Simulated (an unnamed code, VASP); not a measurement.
# KRbBr2 in two plane-wave programs

Wanted: the spread between two codes on one cell, functional and k mesh. The cell is invented: As first built, before any earlier steps moved the atoms: it takes the KRbCl2 structure with some of its atoms replaced by other elements, volume scaled by an estimate. It may not be a known or stable phase. The cell comes out of the VASP series on this material, whose earlier steps may have relaxed, scaled or displaced it; both programs get it as it stands.

Calculated with the unnamed code; plane waves, with VASP 6.6.1 beside it; single point at PBEsol and band structure at PBEsol.

### Step 1. The structure

The structure is trigonal, space group R-3m (No. 166). Conventional cell: a = 4.733 Å, b = 4.733 Å, c = 23.256 Å, α = 90.00°, β = 90.00°, γ = 120.00°. Nearest to Rb lie 6 Br at 3.41 Å. Br has 3 K at 3.30 Å and 3 Rb at 3.41 Å nearest. Nearest to K lie 6 Br at 3.30 Å. As first built, before any earlier steps moved the atoms: sites of the KRbCl2 structure (space group 166) filled with other elements, volume scaled by an estimate. Farther neighbours and most contacts between anions are not listed.

### Step 2. VASP: single point, PBEsol

With cell and atoms fixed, the geometry can't cause a difference; cores, projectors, grids and the points listed under the comparison can.

Lines of VASP's logs that name or quote its potential files are left out.

INCAR

```
SYSTEM = KRbBr2
PREC = Accurate
ENCUT = 400
EDIFF = 1E-06
NELM = 100
ISMEAR = 0
SIGMA = 0.05
LREAL = .FALSE.
ALGO = Normal
GGA = PS
NBANDS = 22
LORBIT = 11
LWAVE = .FALSE.
LCHARG = .TRUE.
ISIF = 2
LELF = .TRUE.
LVHAR = .TRUE.
```

POSCAR

```
KRbBr2
1.0
    2.3665265569      1.3663149057      7.7519669447
   -2.3665265569      1.3663149057      7.7519669447
    0.0000000000     -2.7326298115      7.7519669447
Rb Br K
1 2 1
Direct
    0.5000000000      0.5000000000      0.5000000000
    0.7459465853      0.7459465853      0.7459465853
    0.2540534147      0.2540534147      0.2540534147
    0.0000000000      0.0000000000      0.0000000000
```

KPOINTS

```
Automatic mesh
0
Gamma
6 6 6
0 0 0
```

Potentials, in the order of the species: Rb_sv, Br and K_sv (PBE family, release 64).

On the command line:

```sh
$ mpirun -np 2 vasp_std
```

Numbers of over 12 decimals in the logs are rounded to 6 here.

Output:

```text
[banner, memory and clock lines left out]
running    2 mpi-ranks, on    1 nodes
 distrk:  each k-point on    2 cores,    1 groups
 distr:  one band on    1 cores,    2 groups

 POSCAR found type information on POSCAR RbBrK
 POSCAR found :  3 types and       4 ions
|                                                                             |
|               ----> ADVICE to this user running VASP <----                  |
|                                                                             |
|     You enforced a specific xc type in the INCAR file but a different       |
|     [... a line on the potential file left out ...]
|     I HOPE YOU KNOW WHAT YOU ARE DOING!                                     |
|                                                                             |

 LDA part: xc-table for (Slater+PW92), standard interpolation
 POSCAR, INCAR and KPOINTS ok, starting setup
 FFT: planning ... GRIDC
 FFT: planning ... GRID_SOFT
 FFT: planning ... GRID
 WAVECAR not read
 entering main loop
       N       E                     dE             d eps       ncg     rms          rms(c)
DAV:   1     0.193694939779E+03    0.19369E+03   -0.11942E+04  1408   0.102E+03
DAV:   2     0.162509989565E+01   -0.19207E+03   -0.18374E+03  1944   0.242E+02
DAV:   3    -0.128881715487E+02   -0.14513E+02   -0.14455E+02  2248   0.640E+01
DAV:   4    -0.131667553342E+02   -0.27858E+00   -0.27808E+00  1972   0.864E+00
DAV:   5    -0.131746131365E+02   -0.78578E-02   -0.78572E-02  2016   0.122E+00    0.419E+00
DAV:   6    -0.128169901517E+02    0.35762E+00   -0.60562E-01  1714   0.308E+00    0.300E+00
DAV:   7    -0.127878334986E+02    0.29157E-01   -0.31380E-01  1738   0.233E+00    0.141E+00
DAV:   8    -0.128042022329E+02   -0.16369E-01   -0.48009E-02  2000   0.107E+00    0.191E-01
DAV:   9    -0.128047343898E+02   -0.53216E-03   -0.16754E-03  1830   0.195E-01    0.111E-01
DAV:  10    -0.128060657859E+02   -0.13314E-02   -0.17906E-03  1720   0.218E-01    0.256E-02
DAV:  11    -0.128060777118E+02   -0.11926E-04   -0.46177E-05  2234   0.325E-02    0.119E-02
DAV:  12    -0.128060943385E+02   -0.16627E-04   -0.13776E-05  1732   0.208E-02    0.351E-03
DAV:  13    -0.128060964410E+02   -0.21025E-05   -0.20491E-06  1530   0.709E-03    0.239E-03
DAV:  14    -0.128060968926E+02   -0.45165E-06   -0.81711E-07  1316   0.537E-03
   1 F= -.12806097E+02 E0= -.12806097E+02  d E =-.175932E-10
```

From OUTCAR (step 2):

```text
ion  position               nearest neighbor table
   1  0.500  0.500  0.500-   3 3.41   3 3.41   2 3.41   2 3.41   3 3.41   2 3.41   4 4.74   4 4.74
                             4 4.74   4 4.74   4 4.74   4 4.74
   2  0.746  0.746  0.746-   4 3.30   4 3.30   4 3.30   1 3.41   1 3.41   1 3.41
   3  0.254  0.254  0.254-   4 3.30   4 3.30   4 3.30   1 3.41   1 3.41   1 3.41
   4  0.000  0.000  0.000-   2 3.30   2 3.30   3 3.30   3 3.30   2 3.30   3 3.30   1 4.74   1 4.74
                             1 4.74   1 4.74   1 4.74   1 4.74

  LATTYP: Found a trigonal (rhomboedric) cell.
 ALAT       =     8.2195046005
 COS(alpha) =     0.8342087724

 Subroutine GETGRP returns: Found 12 space group operations
 (whereof 12 operations were pure point group operations)

The static configuration has the point symmetry D_3d.

 Found     32 irreducible k-points:

   k-points           NKPTS =     32   k-points in BZ     NKDIM =     32   number of bands    NBANDS=     22

   dimension x,y,z NGX =    54 NGY =   54 NGZ =   54
   dimension x,y,z NGXF=   108 NGYF=  108 NGZF=  108

   ENCUT  =  400.0 eV  29.40 Ry    5.42 a.u.  13.40 13.40 13.40*2*pi/ulx,y,z

   NELECT =      32.0000    total number of electrons

 k-points in reciprocal lattice and weights: Automatic mesh
   0.00000000  0.00000000  0.00000000       0.005
   0.16666667  0.00000000  0.00000000       0.028
   0.33333333  0.00000000 -0.00000000       0.028
   0.50000000  0.00000000  0.00000000       0.014
   0.16666667  0.16666667  0.00000000       0.028
   0.33333333  0.16666667 -0.00000000       0.056
   0.50000000  0.16666667  0.00000000       0.056
  -0.33333333  0.16666667  0.00000000       0.056
  -0.16666667  0.16666667  0.00000000       0.028
[...]
-0.33333333  0.50000000  0.33333333       0.028
   0.50000000  0.50000000  0.50000000       0.005

 average (electrostatic) potential at core
       1 -38.2769       2 -64.7684       3 -64.7684       4 -36.5442

 E-fermi :  -1.5723

 k-point     1 :       0.0000    0.0000    0.0000
  band No.  band energies     occupation
    ...
     12      -2.1424      2.00000
     13      -2.1424      2.00000
     14      -1.7804      2.00000
     15      -1.7804      2.00000
     16      -1.7749      2.00000
     17       2.4806      0.00000
     18       4.7893      0.00000
     19       5.4006      0.00000
     20       5.5775      0.00000
     21       5.5775      0.00000
    ...

 k-point     2 :       0.1667    0.0000    0.0000
  band No.  band energies     occupation
    ...
     12      -2.1833      2.00000
     13      -2.1410      2.00000
     14      -2.1219      2.00000
     15      -1.8534      2.00000
     16      -1.8425      2.00000
     17       3.0790      0.00000
     18       4.9368      0.00000
     19       5.2493      0.00000
     20       5.7020      0.00000
     21       6.0158      0.00000
    ...

 k-point     3 :       0.3333    0.0000   -0.0000
  band No.  band energies     occupation
    ...
     12      -2.4975      2.00000
     13      -2.2896      2.00000
     14      -2.1368      2.00000
     15      -2.0135      2.00000
     16      -1.9622      2.00000
     17       4.2308      0.00000
     18       4.6710      0.00000
     19       5.1204      0.00000
     20       6.0107      0.00000
     21       6.6817      0.00000
    ...

  Total        0.0009285      0.0009285     -0.0090979      0.0000000      0.0000000      0.0000000
  in kB        0.0098913      0.0098913     -0.0969229      0.0000000      0.0000000      0.0000000
  external PRESSURE =      -0.0257134 kB  Pullay stress =       0.0000000 kB

  energy-cutoff  :      400.00
  volume of cell :      150.39
      direct lattice vectors                 reciprocal lattice vectors
     2.366526557  1.366314906  7.751966945     0.211280114  0.121982616  0.042999839
    -2.366526557  1.366314906  7.751966945    -0.211280114  0.121982616  0.042999839
     0.000000000 -2.732629811  7.751966945     0.000000000 -0.243965232  0.042999839

 POSITION                                       TOTAL-FORCE (eV/Angst)
 -----------------------------------------------------------------------------------
      0.00000     -0.00000     11.62795         0.000000      0.000000      0.000000
      0.00000     -0.00000     17.34766         0.000000     -0.000000      0.009366
      0.00000     -0.00000      5.90824         0.000000      0.000000     -0.009366
      0.00000      0.00000      0.00000         0.000000     -0.000000      0.000000
 -----------------------------------------------------------------------------------
    total drift:                                0.000000      0.000000      0.000000

  FREE ENERGIE OF THE ION-ELECTRON SYSTEM (eV)
  ---------------------------------------------------
  free  energy   TOTEN  =       -12.8060968926 eV

  energy  without entropy=      -12.8060968926  energy(sigma->0) =      -12.80609689

 total charge
# of ion       s       p       d       tot
------------------------------------------
    1        1.939   5.354   0.025   7.318
    2        1.592   3.282   0.001   4.875
    3        1.592   3.282   0.001   4.875
    4        1.956   5.566   0.025   7.547
--------------------------------------------------
tot          7.079  17.483   0.052  24.614

[... 3 further parts left out ...]
```

The run ends at a pressure of 0.00 GPa, with forces up to 0.0094 eV/Å.

### Step 3. The unnamed code: single point, PBEsol

The unnamed code runs on its default PAW (the set named soft_2) files.

The same cell, functional, mesh and smearing now go to the unnamed code, which takes its cutoff from its data sets.

input.yaml

```yaml
crystal:
  lattice:
    - [2.3665265569, 1.3663149057, 7.7519669447]
    - [-2.3665265569, 1.3663149057, 7.7519669447]
    - [0.0, -2.7326298115, 7.7519669447]
  atoms:
    - { symbol: Rb, position: [0.5, 0.5, 0.5] }
    - { symbol: Br, position: [0.7459465853, 0.7459465853, 0.7459465853] }
    - { symbol: Br, position: [0.2540534147, 0.2540534147, 0.2540534147] }
    - { symbol: K, position: [0.0, 0.0, 0.0] }
hamiltonian:
  xc: pbesol
  pseudopotentials: { kind: paw }
kpoints:
  mp_grid: { grid: [6, 6, 6] }
scf:
  occupations: { method: gaussian, width: 0.05 }
  n_extra_bands: 5
output:
  forces: true
  stress: true
  eigenvalues: true
  write_density: true
  write_potential: true
  elf: true
  volumetric_format: npy
```

On the command line:

```sh
$ dft run input.yaml --threads 2 --pin off --max-ram 4608MiB --backend cpu --events-out ev --progress --plain --runs-dir out
```

Output:

```text
basis.fft_grid_basis auto: the FFT boxes are laid along the combinations [[1, -1, 0], [0, 1, 0], [0, -1, 1]] of the cell's own vectors, 4.733, 8.220 and 4.733 Å long. The dense box has 32×60×32 points. Along the cell's own vectors, as sized, it would have 60×60×60, 3.52 times as many. Of the 12 symmetry operations that the crystal satisfies within crystal.symmetry.tolerance (time reversal apart; of a slab, those that [...]
scf.n_extra_bands = 5 over 16 filled bands (N_el = 32.0): the run solves 21 bands
Engine: dft, aarch64-unknown-linux-gnu
Pseudopotentials: kind: paw
Pseudopotential: Rb, paw, valence charge 9, recommended cutoff 420 eV (normal), Rb.paw
Pseudopotential: Br, paw, valence charge 7, recommended cutoff 420 eV (normal), Br.paw
Pseudopotential: K, paw, valence charge 9, recommended cutoff 420 eV (normal), K.paw
Functional definition: PBEsol
  exchange = pbesol_x
  correlation = pbesol_c
Crystal: 4 atoms, lattice volume = 150.392 Å³
Basis set: ecut = 420 eV, 2935 PW (Γ), FFT grids on a1−a2, a2, −a2+a3, exchange–correlation on 64×120×64 points (8 copies of the dense FFT grid, shifted against one another)
Bands: 21, of which v1, the nominal top of the filled ones, is band 16 counted from 1 (15 counted from 0)
Symmetry: 12 space group operations
Space group: R-3m (ITA 166), of the structure as read, at distance tolerance 5.3e-5 Å
k-points: 32 of 216
Non-local potential: Rb, projectors of the file, l = 0: 3, l = 1: 2, l = 2: 2
Non-local potential: Br, projectors of the file, l = 0: 2, l = 1: 2, l = 2: 2
Non-local potential: K, projectors of the file, l = 0: 3, l = 1: 2, l = 2: 2
PAW form: soft (Blöchl's): semilocal exchange-correlation on the pseudo side does not see the compensation charge
PAW frozen core: Rb, regenerated for the run's functional, and the local potential with it (the file was generated under x = pbe(κ = 0.804, μ = 0.219515), c = pbe(β = 0.066725))
PAW frozen core: Br, regenerated for the run's functional, and the local potential with it (the file was generated under x = pbe(κ = 0.804, μ = 0.219515), c = pbe(β = 0.066725))
PAW frozen core: K, regenerated for the run's functional, and the local potential with it (the file was generated under x = pbe(κ = 0.804, μ = 0.219515), c = pbe(β = 0.066725))
PAW one-centre angular grid: Rb, 110 points (default); XC on 64 Gauss nodes
PAW one-centre angular grid: Br, 110 points (default); XC on 64 Gauss nodes
PAW one-centre angular grid: K, 110 points (default); XC on 64 Gauss nodes
Initial density: superposition of atomic densities (neutral atoms: chi_scale 0, normalization atom), corrected by the library's trained network
Initial wavefunctions: pseudopotential atomic-orbital guess
Functional: x = pbesol(κ = 0.804, μ = 0.123457), c = pbesol(β = 0.046)
SCF iter   1: F=—  HF=-10212.927974 eV  |F-HF|=—  |Δ(HF+E_count)|=         —  Δρ=1.71e-3  dr2=5.01e-3  ethr=1.77e-3  ⟨swp⟩=8.4  Hψ=4091  notcnv=0
preconditioner: auto → Resta (q_TF=auto, 2.108 Å⁻¹)  ε∞=2.5  [insulator: Δε(μ)=4.233 eV  Ē_g=13.225 eV  σ=0.050 eV  W_gap=1.00  n_scr=28 (ndim 8)  ℏωp=16.0 eV  f_vac=0.065  D(μ)=0.00/eV (n_scr^D=0)  ε∞_Penn≈2.5]
SCF iter   2: F=—  HF=-10212.925691 eV  |F-HF|=—  |Δ(HF+E_count)|=   2.28e-3  Δρ=8.55e-4  dr2=1.30e-3  ethr=1.57e-5  ⟨swp⟩=2.2  Hψ=1396  notcnv=0  defer=4
SCF iter   3: F=—  HF=-10212.925616 eV  |F-HF|=—  |Δ(HF+E_count)|=   7.51e-5  Δρ=1.98e-4  dr2=5.02e-5  ethr=4.06e-6  ⟨swp⟩=2.0  Hψ=905  notcnv=0  defer=6
SCF iter   4: F=—  HF=-10212.925620 eV  |F-HF|=—  |Δ(HF+E_count)|=   3.56e-6  Δρ=5.01e-5  dr2=5.94e-6  ethr=1.57e-7  ⟨swp⟩=2.0  Hψ=1090  notcnv=0  defer=6
SCF iter   5: F=—  HF=-10212.925626 eV  |F-HF|=—  |Δ(HF+E_count)|=   5.70e-6  Δρ=1.36e-5  dr2=6.21e-7  ethr=1.86e-8  ⟨swp⟩=2.0  Hψ=832  notcnv=0  defer=6
SCF iter   6: F=-10212.925627 eV  HF=-10212.925627 eV  |F-HF|=5.09e-8  |Δ(HF+E_count)|=   9.41e-7  Δρ=2.80e-6  dr2=2.13e-8  ethr=3.13e-10  ⟨swp⟩=15.3  Hψ=6009  notcnv=0
SCF 1 converged in 6 iterations: F = -10212.925627 eV  dr2 = 2.13e-8
  greatest PAW one-centre occupation: 0.987 electrons in one spin orbital (limit 2), on the K atom at site 3 (counted from 0), in its partial waves of l = 0
SCF converged after 6 iterations
Free energy (F): -10212.925627 eV
Harris-Foulkes:  -10212.925627 eV  (|F-HF|=5.09e-8)
Internal energy: -10212.925627 eV  (E = F + TS)
E sigma→0 (E₀):  -10212.925627 eV
Fermi energy:    3.284114 eV
--- Per-component energies (eV) ---
  E_band       = -239.274423
  E_kinetic    = 715.170800
  E_local      = -1634.779258  (includes V_loc(G=0)·N_el)
  E_nonlocal   = 329.220083
  E_hartree    = 475.735003
  E_xc         = -787.483595
  E_vxc        = -509.736354  (∫ρ·V_xc dr)
  E_paw        = -7736.554247  (= ΣΔE_a)
  E_vpaw       = -90.621207  (= ΣTr[D̂ρ^β])
  E_aug_tail   = -0.000005  (compensation charges beyond the density's cutoff)
  E_ewald      = -1574.650504
  E_core_change = 0.416097  (= ΣΔE_core)
  E_smearing   = -0.000000  (= −TS)
  E_closure    = -0.000000  (closes the sum)
  Σ components = -10212.925627   (vs F -10212.925627, Δ=0.00e0)
--- Forces (eV/Å), atoms counted from 1 ---
  atom   1  Rb    -0.00000000     0.00000000    -0.00000000
  atom   2  Br    -0.00000000    -0.00000000     0.00848324
  atom   3  Br     0.00000000     0.00000000    -0.00848324
  atom   4  K      0.00000000     0.00000000     0.00000000
  max |Σ_I F_I| component: 1.73e-18 eV/Å
--- Stress (GPa, compression-positive) ---
       -0.016964       0.000000      -0.000000
        0.000000      -0.016964       0.000000
       -0.000000       0.000000      -0.027104
  P = ⅓ Tr σ = -0.0203 GPa (-0.203 kbar)
--- Band table (eV; the first three rows and the last of 32) ---
  k-point 0: bands = [... 12 lower, 0.7887, 1.1495, 1.1495, 1.1550, 5.4133, 7.7204, 8.3360, 8.5132, ... 1 higher]
  k-point 1: bands = [... 12 lower, 0.7901, 0.8088, 1.0768, 1.0876, 6.0114, 7.8688, 8.1834, 8.6353, ... 1 higher]
  k-point 2: bands = [... 12 lower, 0.6421, 0.7945, 0.9174, 0.9682, 7.1633, 7.6051, 8.0525, 8.9407, ... 1 higher]
  k-point 31: bands = [... 12 lower, 0.9495, 0.9495, 0.9733, 0.9733, 6.6282, 6.7757, 8.0162, 8.7132, ... 1 higher]
```

Run time: 4.6 s. Hardware: 2 threads of Arm Neoverse V2, shared host; peak memory 0.42 GiB.

Reading the cycles: dr2 is the Hartree energy of the density residual (eV), the measure of convergence; HF is the Harris–Foulkes estimate of the energy, which meets the free energy F at convergence.

The run ends at a pressure of -0.02 GPa, with forces up to 0.0085 eV/Å.

### Step 4. Side by side

Known differences besides the PAW data sets themselves: the cutoff is 420 eV in the unnamed code and 400 eV in VASP; the unnamed code makes its cores anew for this functional, VASP keeps those of its PBE data sets; VASP leaves aspherical gradient terms in its spheres out (LASPH is not set), the unnamed code keeps them. Total energies have different zeros and are not compared.

Compared:

```tsv
quantity	unnamed code	VASP	difference
pressure (GPa)	-0.02	0.00	-0.02
gap on the k mesh (eV)	4.258	4.255	+0.003
```

The unnamed code's pressure holds a Pulay correction of 0.01 GPa; VASP's holds none.

### Step 5. Looking for the cause

An all-electron run, which needs no data sets, serves as referee.

```tsv
run	difference in gap on the k mesh (eV)
as above	0.0028
The unnamed code's all-electron LAPW method	0.0031
```

The further unnamed-code run took 17 s on 2 threads of Arm Neoverse V2, shared host.

### Step 6. The unnamed code: band structure, PBEsol

The same path points are solved in both programs, so levels can be compared one by one.

The cell comes out of the VASP series on this material, whose earlier steps may have relaxed, scaled or displaced it; both programs get it as it stands.

input.yaml, the sections that differ from step 3:

```yaml
kpoints:
  mp_grid: { grid: [6, 6, 6] }
  band_path:
    path:
      - [0.0, 0.0, 0.0]
      - [0.13333, 0.0, 0.0]
      - [0.3, 0.0, 0.0]
      - [0.46667, 0.0, 0.0]
      - [0.5, 0.03748, -0.03748]
      - [0.5, 0.09993, -0.09993]
      - [0.5, 0.16239, -0.16239]
      - [0.77094, 0.5, 0.22906]
      - [0.66673, 0.5, 0.33327]
      - [0.56252, 0.5, 0.43748]
      - [0.46667, 0.46667, 0.46667]
      - [0.3, 0.3, 0.3]
      - [0.13333, 0.13333, 0.13333]
      - [0.0, 0.0, 0.0]
      - [0.11456, 0.0, -0.11456]
      - [0.20621, 0.0, -0.20621]
      - [0.32078, 0.0, -0.32078]
      - [0.62505, 0.37495, 0.0]
      - [0.57295, 0.42705, 0.0]
      - [0.52084, 0.47916, 0.0]
      - [0.52084, 0.52084, 0.02498]
      - [0.57295, 0.57295, 0.08744]
      - [0.62505, 0.62505, 0.1499]
      - [0.64589, 0.64589, 0.20822]
      - [0.59379, 0.59379, 0.31243]
      - [0.54168, 0.54168, 0.41663]
      - [0.5, 0.0, 0.0]
      - [0.60421, 0.11456, 0.11456]
      - [0.70842, 0.22913, 0.22913]
      - [0.81262, 0.34369, 0.34369]
    npoints: 1
scf:
  occupations: { method: gaussian, width: 0.05 }
  n_extra_bands: 8
output:
  forces: true
  stress: true
  eigenvalues: true
# crystal, hamiltonian: as in step 3
```

Output:

```text
[...]
Crystal: 4 atoms, lattice volume = 150.392 Å³
Basis set: ecut = 420 eV, 2935 PW (Γ), FFT grids on a1−a3, a2−a3, a3, exchange–correlation on 64×64×120 points (8 copies of the dense FFT grid, shifted against one another)
Bands: 24, of which v1, the nominal top of the filled ones, is band 16 counted from 1 (15 counted from 0)
Symmetry: 12 space group operations
[...]
k-point 0: bands = [... 12 lower, 0.7886, 1.1494, 1.1494, 1.1549, 5.4132, 7.7204, 8.3360, 8.5131, ... 4 higher]
  k-point 1: bands = [... 12 lower, 0.7900, 0.8087, 1.0767, 1.0875, 6.0113, 7.8687, 8.1833, 8.6352, ... 4 higher]
  k-point 2: bands = [... 12 lower, 0.6420, 0.7944, 0.9173, 0.9681, 7.1633, 7.6051, 8.0525, 8.9406, ... 4 higher]
  k-point 31: bands = [... 12 lower, 0.9494, 0.9494, 0.9732, 0.9732, 6.6281, 6.7756, 8.0162, 8.7131, ... 4 higher]
[key lines of the parts left out:]
SCF converged after 6 iterations
Free energy (F): -10212.925627 eV
Fermi energy:    3.284031 eV
P = ⅓ Tr σ = -0.0204 GPa (-0.204 kbar)
```

Wall time 5.5 s (2 threads); peak memory 0.42 GiB.

[end of part 1 of 2]

[Lines on the potential files, build, host, timing and source positions are cut from VASP's logs without a mark.]

[Logs are printed without paths, hosts, clocks, repeated set-up lines and the standing remarks that a program may print on its own settings, such as how far it seeks lower states.]

[Hosts, paths, dates, database ids (printed as entryN), source tags and the programs' standing remarks are cut or masked in the printed files.]
